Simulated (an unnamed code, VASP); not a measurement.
# BaTe: VASP beside the unnamed code

Aim: how closely do two programs agree when they are given the same cell, functional and k mesh?

Program: the unnamed code. Level of theory: plane waves, with VASP 6.6.1 beside it; single point at PBEsol. Results are calculated unless marked as measured.

The database entry behind the starting cell differs from later determinations by our own check (about 0.2 % short), so it need not match the best structure at ambient conditions.

## Step 1: Starting point

Symmetry: Fm-3m, No. 225, cubic system. Conventional cell: a = 6.986 Å, b = 6.986 Å, c = 6.986 Å, α = 90.00°, β = 90.00°, γ = 90.00°. Ba has 6 Te at 3.49 Å nearest. Nearest to Te lie 6 Ba at 3.49 Å. Farther neighbours and most contacts between anions are not listed.

As a file:

```cif
data_structure
_symmetry_space_group_name_H-M 'P 1'
_symmetry_Int_Tables_number 1
_cell_length_a 4.9398
_cell_length_b 4.9398
_cell_length_c 4.9398
_cell_angle_alpha 60.000
_cell_angle_beta 60.000
_cell_angle_gamma 60.000
_cell_volume 85.24
loop_
_atom_site_label
_atom_site_type_symbol
_atom_site_fract_x
_atom_site_fract_y
_atom_site_fract_z
_atom_site_occupancy
Ba1 Ba 0.00000 0.00000 0.00000 1
Te2 Te 0.50000 0.50000 0.50000 1
```

## Step 2: VASP: single point, PBEsol

A single point gives forces, pressure and levels at one fixed geometry, so differences don't come from the geometry; what else differs is listed under the comparison.

Lines of VASP's logs that name or quote its potential files are left out.

Contents of INCAR:

```
SYSTEM = BaTe
PREC = Accurate
ENCUT = 400
EDIFF = 1E-05
NELM = 100
ISMEAR = 0
SIGMA = 0.05
LREAL = .FALSE.
ALGO = Normal
GGA = PS
NBANDS = 14
LORBIT = 11
LWAVE = .FALSE.
LCHARG = .FALSE.
KPAR = 4
```

Contents of POSCAR:

```
BaTe
1.0
    0.0000000000      3.4930000000      3.4930000000
    3.4930000000      0.0000000000      3.4930000000
    3.4930000000      3.4930000000      0.0000000000
Ba Te
1 1
Direct
    0.0000000000      0.0000000000      0.0000000000
    0.5000000000      0.5000000000      0.5000000000
```

Contents of KPOINTS:

```
Automatic mesh
0
Gamma
6 6 6
0 0 0
```

The projector-augmented-wave data sets are Ba_sv and Te (PBE family, release 64).

On the command line:

```console
$ mpirun -np 4 vasp_std
```

Numbers of over 12 decimals in the logs are rounded to 6 here.

The program printed:

```text
[banner, memory and clock lines left out]
running    4 mpi-ranks, on    1 nodes
 distrk:  each k-point on    1 cores,    4 groups
 distr:  one band on    1 cores,    1 groups

 POSCAR found type information on POSCAR BaTe
 POSCAR found :  2 types and       2 ions
|                                                                             |
|               ----> ADVICE to this user running VASP <----                  |
|                                                                             |
|     You enforced a specific xc type in the INCAR file but a different       |
|     [... a line on the potential file left out ...]
|     I HOPE YOU KNOW WHAT YOU ARE DOING!                                     |
|                                                                             |

 LDA part: xc-table for (Slater+PW92), standard interpolation
 POSCAR, INCAR and KPOINTS ok, starting setup
 FFT: planning ... GRIDC
 FFT: planning ... GRID_SOFT
 FFT: planning ... GRID
 WAVECAR not read
 entering main loop
       N       E                     dE             d eps       ncg     rms          rms(c)
DAV:   1     0.696794161697E+02    0.69679E+02   -0.55382E+03   448   0.780E+02
DAV:   2    -0.522582288675E+01   -0.74905E+02   -0.69668E+02   600   0.151E+02
DAV:   3    -0.922243046020E+01   -0.39966E+01   -0.39724E+01   598   0.368E+01
DAV:   4    -0.930976366517E+01   -0.87333E-01   -0.87313E-01   584   0.554E+00
DAV:   5    -0.931106147518E+01   -0.12978E-02   -0.12978E-02   610   0.568E-01    0.365E+00
DAV:   6    -0.919702435502E+01    0.11404E+00   -0.14443E-01   538   0.183E+00    0.240E+00
DAV:   7    -0.918854765922E+01    0.84767E-02   -0.99908E-02   550   0.163E+00    0.752E-01
DAV:   8    -0.919079627781E+01   -0.22486E-02   -0.12374E-02   466   0.623E-01    0.168E-01
DAV:   9    -0.919108683706E+01   -0.29056E-03   -0.99515E-04   520   0.189E-01    0.473E-02
DAV:  10    -0.919108280494E+01    0.40321E-05   -0.17072E-04   490   0.775E-02    0.146E-02
DAV:  11    -0.919109610054E+01   -0.13296E-04   -0.43567E-05   504   0.370E-02    0.176E-02
DAV:  12    -0.919109379289E+01    0.23076E-05   -0.56594E-06   248   0.135E-02
   1 F= -.91910938E+01 E0= -.91910938E+01  d E =-.512155E-14
```

OUTCAR, selected parts (step 2):

```text
ion  position               nearest neighbor table
   1  0.000  0.000  0.000-   2 3.49   2 3.49   2 3.49   2 3.49   2 3.49   2 3.49
   2  0.500  0.500  0.500-   1 3.49   1 3.49   1 3.49   1 3.49   1 3.49   1 3.49

  LATTYP: Found a face centered cubic cell.
 ALAT       =     6.9860000000

 Subroutine GETGRP returns: Found 48 space group operations
 (whereof 48 operations were pure point group operations)

The static configuration has the point symmetry O_h .

 Found     16 irreducible k-points:

   k-points           NKPTS =     16   k-points in BZ     NKDIM =     16   number of bands    NBANDS=     14

   dimension x,y,z NGX =    32 NGY =   32 NGZ =   32
   dimension x,y,z NGXF=    64 NGYF=   64 NGZF=   64

   ENCUT  =  400.0 eV  29.40 Ry    5.42 a.u.   8.06  8.06  8.06*2*pi/ulx,y,z

   NELECT =      16.0000    total number of electrons

 k-points in reciprocal lattice and weights: Automatic mesh
   0.00000000  0.00000000  0.00000000       0.005
   0.16666667  0.00000000  0.00000000       0.037
   0.33333333  0.00000000  0.00000000       0.037
   0.50000000  0.00000000  0.00000000       0.019
   0.16666667  0.16666667  0.00000000       0.028
   0.33333333  0.16666667  0.00000000       0.111
   0.50000000  0.16666667  0.00000000       0.111
  -0.33333333  0.16666667  0.00000000       0.111
  -0.16666667  0.16666667  0.00000000       0.056
[...]
-0.33333333  0.33333333  0.16666667       0.111
  -0.33333333  0.50000000  0.16666667       0.056

 average (electrostatic) potential at core
       1 -36.7831       2 -90.1899

 E-fermi :   2.4421

 k-point     1 :       0.0000    0.0000    0.0000
  band No.  band energies     occupation
    ...
      4      -9.9136      2.00000
      5      -7.4009      2.00000
      6       2.1918      2.00000
      7       2.1918      2.00000
      8       2.1918      2.00000
      9       4.9676      0.00000
     10       5.0528      0.00000
     11       5.0528      0.00000
     12       5.0528      0.00000
     13       5.7051      0.00000
    ...

 k-point     2 :       0.1667    0.0000    0.0000
  band No.  band energies     occupation
    ...
      4      -9.9168      2.00000
      5      -7.1969      2.00000
      6       1.3570      2.00000
      7       1.8019      2.00000
      8       1.8019      2.00000
      9       5.0806      0.00000
     10       5.3950      0.00000
     11       5.3950      0.00000
     12       6.0905      0.00000
     13       6.4780      0.00000
    ...

 k-point     3 :       0.3333    0.0000    0.0000
  band No.  band energies     occupation
    ...
      4      -9.9229      2.00000
      5      -6.8162      2.00000
      6       0.3057      2.00000
      7       1.2521      2.00000
      8       1.2521      2.00000
      9       5.5046      0.00000
     10       6.2709      0.00000
     11       6.2709      0.00000
     12       7.4690      0.00000
     13       8.1409      0.00000
    ...

  Total       -0.1208664     -0.1208664     -0.1208664      0.0000000      0.0000000     -0.0000000
  in kB       -2.2719064     -2.2719064     -2.2719064      0.0000000      0.0000000     -0.0000000
  external PRESSURE =      -2.2719064 kB  Pullay stress =       0.0000000 kB

  energy-cutoff  :      400.00
  volume of cell :       85.24
      direct lattice vectors                 reciprocal lattice vectors
     0.000000000  3.493000000  3.493000000    -0.143143430  0.143143430  0.143143430
     3.493000000  0.000000000  3.493000000     0.143143430 -0.143143430  0.143143430
     3.493000000  3.493000000  0.000000000     0.143143430  0.143143430 -0.143143430

 POSITION                                       TOTAL-FORCE (eV/Angst)
 -----------------------------------------------------------------------------------
      0.00000      0.00000      0.00000         0.000000      0.000000      0.000000
      3.49300      3.49300      3.49300         0.000000      0.000000     -0.000000
 -----------------------------------------------------------------------------------
    total drift:                                0.000000     -0.000000     -0.000000

  FREE ENERGIE OF THE ION-ELECTRON SYSTEM (eV)
  ---------------------------------------------------
  free  energy   TOTEN  =        -9.1910937929 eV

  energy  without entropy=       -9.1910937929  energy(sigma->0) =       -9.19109379

 total charge
# of ion       s       p       d       tot
------------------------------------------
    1        2.006   5.596   0.274   7.876
    2        1.344   2.117   0.004   3.465
--------------------------------------------------
tot          3.350   7.713   0.278  11.340

[... 3 further parts left out ...]
```

Harder data sets than Ba_sv exist (the GW ones), and pressures, volumes and forces can shift noticeably with them.

## Step 3: unnamed code: single point, PBEsol

The unnamed code runs on its default PAW (the set named soft_2) files.

The same cell, functional, mesh and smearing now go to the unnamed code, which takes its cutoff from its data sets.

Contents of input.yaml:

```yaml
crystal:
  lattice:
    - [0.0, 3.493, 3.493]
    - [3.493, 0.0, 3.493]
    - [3.493, 3.493, 0.0]
  atoms:
    - { symbol: Ba, position: [0.0, 0.0, 0.0] }
    - { symbol: Te, position: [0.5, 0.5, 0.5] }
hamiltonian:
  xc: pbesol
  pseudopotentials: { kind: paw }
kpoints:
  mp_grid: { grid: [6, 6, 6] }
scf:
  occupations: { method: gaussian, width: 0.05 }
  n_extra_bands: 4
output:
  forces: true
  stress: true
  eigenvalues: true
  write_density: true
  write_potential: true
  elf: true
  volumetric_format: npy
```

On the command line:

```console
$ dft run input.yaml --threads 2 --pin off --max-ram 4608MiB --backend cpu --events-out ev --progress --plain --runs-dir out
```

The program printed:

```text
scf.n_extra_bands = 4 over 13 filled bands (N_el = 26.0): the run solves 17 bands
Engine: dft, aarch64-unknown-linux-gnu
Pseudopotentials: kind: paw
Pseudopotential: Ba, paw, valence charge 10, recommended cutoff 420 eV (normal), Ba.paw
Pseudopotential: Te, paw, valence charge 16, recommended cutoff 420 eV (normal), Te.paw
Functional definition: PBEsol
  exchange = pbesol_x
  correlation = pbesol_c
Crystal: 2 atoms, lattice volume = 85.237 Å³
Basis set: ecut = 420 eV, 1687 PW (Γ), exchange–correlation on 72×72×72 points (8 copies of the dense FFT grid, shifted against one another)
Bands: 17, of which v1, the nominal top of the filled ones, is band 13 counted from 1 (12 counted from 0)
Symmetry: 48 space group operations
Space group: Fm-3m (ITA 225), of the structure as read, at distance tolerance 4.4e-5 Å
k-points: 16 of 216
Non-local potential: Ba, projectors of the file, l = 0: 3, l = 1: 2, l = 2: 2, l = 3: 2
Non-local potential: Te, projectors of the file, l = 0: 2, l = 1: 2, l = 2: 2, l = 3: 2
PAW form: soft (Blöchl's): semilocal exchange-correlation on the pseudo side does not see the compensation charge
PAW frozen core: Ba, regenerated for the run's functional, and the local potential with it (the file was generated under x = pbe(κ = 0.804, μ = 0.219515), c = pbe(β = 0.066725))
PAW frozen core: Te, regenerated for the run's functional, and the local potential with it (the file was generated under x = pbe(κ = 0.804, μ = 0.219515), c = pbe(β = 0.066725))
PAW one-centre angular grid: Ba, 194 points (default); XC on 64 Gauss nodes
PAW one-centre angular grid: Te, 590 points (default); XC on 64 Gauss nodes
Initial density: superposition of atomic densities (neutral atoms: chi_scale 0, normalization atom), corrected by the library's trained network
Initial wavefunctions: pseudopotential atomic-orbital guess
Functional: x = pbesol(κ = 0.804, μ = 0.123457), c = pbesol(β = 0.046)
SCF iter   1: F=—  HF=-12767.708645 eV  |F-HF|=—  |Δ(HF+E_count)|=         —  Δρ=2.09e-3  dr2=7.85e-3  ethr=1.77e-3  ⟨swp⟩=8.9  Hψ=1733  notcnv=0
preconditioner: auto → none  [insulator: Δε(μ)=1.449 eV  Ē_g=11.144 eV  σ=0.050 eV  W_gap=1.00  n_scr=14 (ndim 8)  ℏωp=15.0 eV  f_vac=0.011  D(μ)=0.00/eV (n_scr^D=0)  ε∞_Penn≈2.8]
SCF iter   2: F=—  HF=-12767.705821 eV  |F-HF|=—  |Δ(HF+E_count)|=   2.82e-3  Δρ=7.75e-4  dr2=3.64e-4  ethr=3.02e-5  ⟨swp⟩=2.8  Hψ=635  notcnv=0
SCF iter   3: F=—  HF=-12767.705865 eV  |F-HF|=—  |Δ(HF+E_count)|=   4.41e-5  Δρ=3.91e-4  dr2=8.89e-5  ethr=1.40e-6  ⟨swp⟩=2.1  Hψ=355  notcnv=0
SCF iter   4: F=—  HF=-12767.705898 eV  |F-HF|=—  |Δ(HF+E_count)|=   3.31e-5  Δρ=1.31e-4  dr2=9.34e-6  ethr=3.42e-7  ⟨swp⟩=1.2  Hψ=307  notcnv=0
SCF iter   5: F=—  HF=-12767.705901 eV  |F-HF|=—  |Δ(HF+E_count)|=   3.39e-6  Δρ=2.39e-5  dr2=3.01e-7  ethr=3.59e-8  ⟨swp⟩=2.1  Hψ=346  notcnv=0
SCF iter   6: F=-12767.705901 eV  HF=-12767.705901 eV  |F-HF|=7.82e-10  |Δ(HF+E_count)|=   1.25e-7  Δρ=1.69e-6  dr2=3.97e-9  ethr=3.85e-10  ⟨swp⟩=10.6  Hψ=2218  notcnv=0
SCF 1 converged in 6 iterations: F = -12767.705901 eV  dr2 = 3.97e-9
  greatest PAW one-centre occupation: 0.998 electrons in one spin orbital (limit 2), on the Te atom at site 1 (counted from 0), in its partial waves of l = 2
SCF converged after 6 iterations
Free energy (F): -12767.705901 eV
Harris-Foulkes:  -12767.705901 eV  (|F-HF|=7.82e-10)
Internal energy: -12767.705901 eV  (E = F + TS)
E sigma→0 (E₀):  -12767.705901 eV
Fermi energy:    7.076262 eV
--- Per-component energies (eV) ---
  E_band       = -335.052139
  E_kinetic    = 349.892285
  E_local      = -1844.721559  (includes V_loc(G=0)·N_el)
  E_nonlocal   = -249.178761
  E_hartree    = 1033.947633
  E_xc         = -290.814442
  E_vxc        = -240.554421  (∫ρ·V_xc dr)
  E_paw        = -9725.800890  (= ΣΔE_a)
  E_vpaw       = -418.386210  (= ΣTr[D̂ρ^β])
  E_aug_tail   = -0.000176  (compensation charges beyond the density's cutoff)
  E_ewald      = -2041.556240
  E_core_change = 0.526248  (= ΣΔE_core)
  E_smearing   = -0.000000  (= −TS)
  E_closure    = -0.000000  (closes the sum)
  Σ components = -12767.705901   (vs F -12767.705901, Δ=0.00e0)
--- Forces (eV/Å), atoms counted from 1 ---
  atom   1  Ba    -0.00000000    -0.00000000     0.00000000
  atom   2  Te     0.00000000     0.00000000    -0.00000000
  max |Σ_I F_I| component: 1.68e-29 eV/Å
--- Stress (GPa, compression-positive) ---
       -0.586123      -0.000000       0.000000
        0.000000      -0.586123      -0.000000
        0.000000       0.000000      -0.586123
  P = ⅓ Tr σ = -0.5861 GPa (-5.861 kbar)
--- Band table (eV; the first three rows and the last of 16) ---
  k-point 0: bands = [... 9 lower, -3.2177, 6.3249, 6.3249, 6.3249, 9.1717, 9.2742, 9.2742, 9.2742]
  k-point 1: bands = [... 9 lower, -3.0133, 5.5245, 5.9641, 5.9641, 9.2742, 9.6036, 9.6036, 10.2708]
  k-point 2: bands = [... 9 lower, -2.6341, 4.5019, 5.4436, 5.4436, 9.6589, 10.4591, 10.4591, 11.6735]
  k-point 15: bands = [... 9 lower, -2.8474, 5.2649, 5.3027, 5.6041, 8.8488, 10.8273, 11.0689, 11.6712]
```

The job ended after 1.1 s (2 threads of Arm Neoverse V2, shared host; peak memory 0.35 GiB).

The run ends at a pressure of -0.59 GPa.

## Step 4: Comparison

Known differences besides the potentials themselves: the data sets hold 26 valence electrons in the unnamed code (default PAW (the set named soft_2) files) and 16 in VASP; the cutoff is 420 eV in the unnamed code and 400 eV in VASP; the unnamed code makes its cores anew for this functional, VASP keeps those of its PBE data sets; VASP leaves aspherical gradient terms in its spheres out (LASPH is not set), the unnamed code keeps them. Total energies have different zeros and are not compared.

Both answers:

| quantity | unnamed code | VASP | difference |
| --- | --- | --- | --- |
| pressure (GPa) | -0.59 | -0.23 | -0.36 |
| gap on the k mesh (eV) | 1.503 | 1.417 | +0.086 |

A gap on the mesh is an upper bound, since the band edges may lie between its points.

## Step 5: Further runs

Further runs change the set-up of one program: the unnamed code's method, potentials or start, or VASP's data sets, cutoff or form of LDA. The table gives the unnamed code less VASP for each quantity, since a change that brings one quantity closer may part another.

| run | pressure (GPa) | gap on the k mesh (eV) |
| --- | --- | --- |
| as above | -0.36 | 0.086 |
| cores kept as stored | -0.35 | 0.085 |
| unnamed code's all-electron LAPW method | -0.35 | 0.086 |
| unnamed code's larger PAW set (cutoff 430 eV) | -0.36 | 0.087 |
| norm-conserving potentials (cutoff 1120 eV) | -0.39 | 0.088 |

Wall times of the further runs, in the table's order: the unnamed code 1 s, the unnamed code 2.5 s, the unnamed code 1.4 s and the unnamed code 3.5 s, on 2 threads of Arm Neoverse V2, shared host.

## Step 6: Outcome

- difference in gap on the k mesh (single point, PBEsol): 0.086 eV

What this shows: The difference in gap on the k mesh is 0.086 eV (single point, PBEsol), beyond the 0.08 eV picked in this series as the mark of a large difference. For single point, PBEsol, no further run moves any of the tabulated differences by more than a quarter of its size. Such differences can come from data sets, numerical settings and the points named under the comparisons, not from the functional's error against experiment.

[Lines on the potential files, build, host, timing and source positions are cut from VASP's logs without a mark.]

[Logs are printed without paths, hosts, clocks, repeated set-up lines and the standing remarks that a program may print on its own settings, such as how far it seeks lower states.]

[Hosts, paths, dates, database ids (printed as entryN), source tags and the programs' standing remarks are cut or masked in the printed files.]
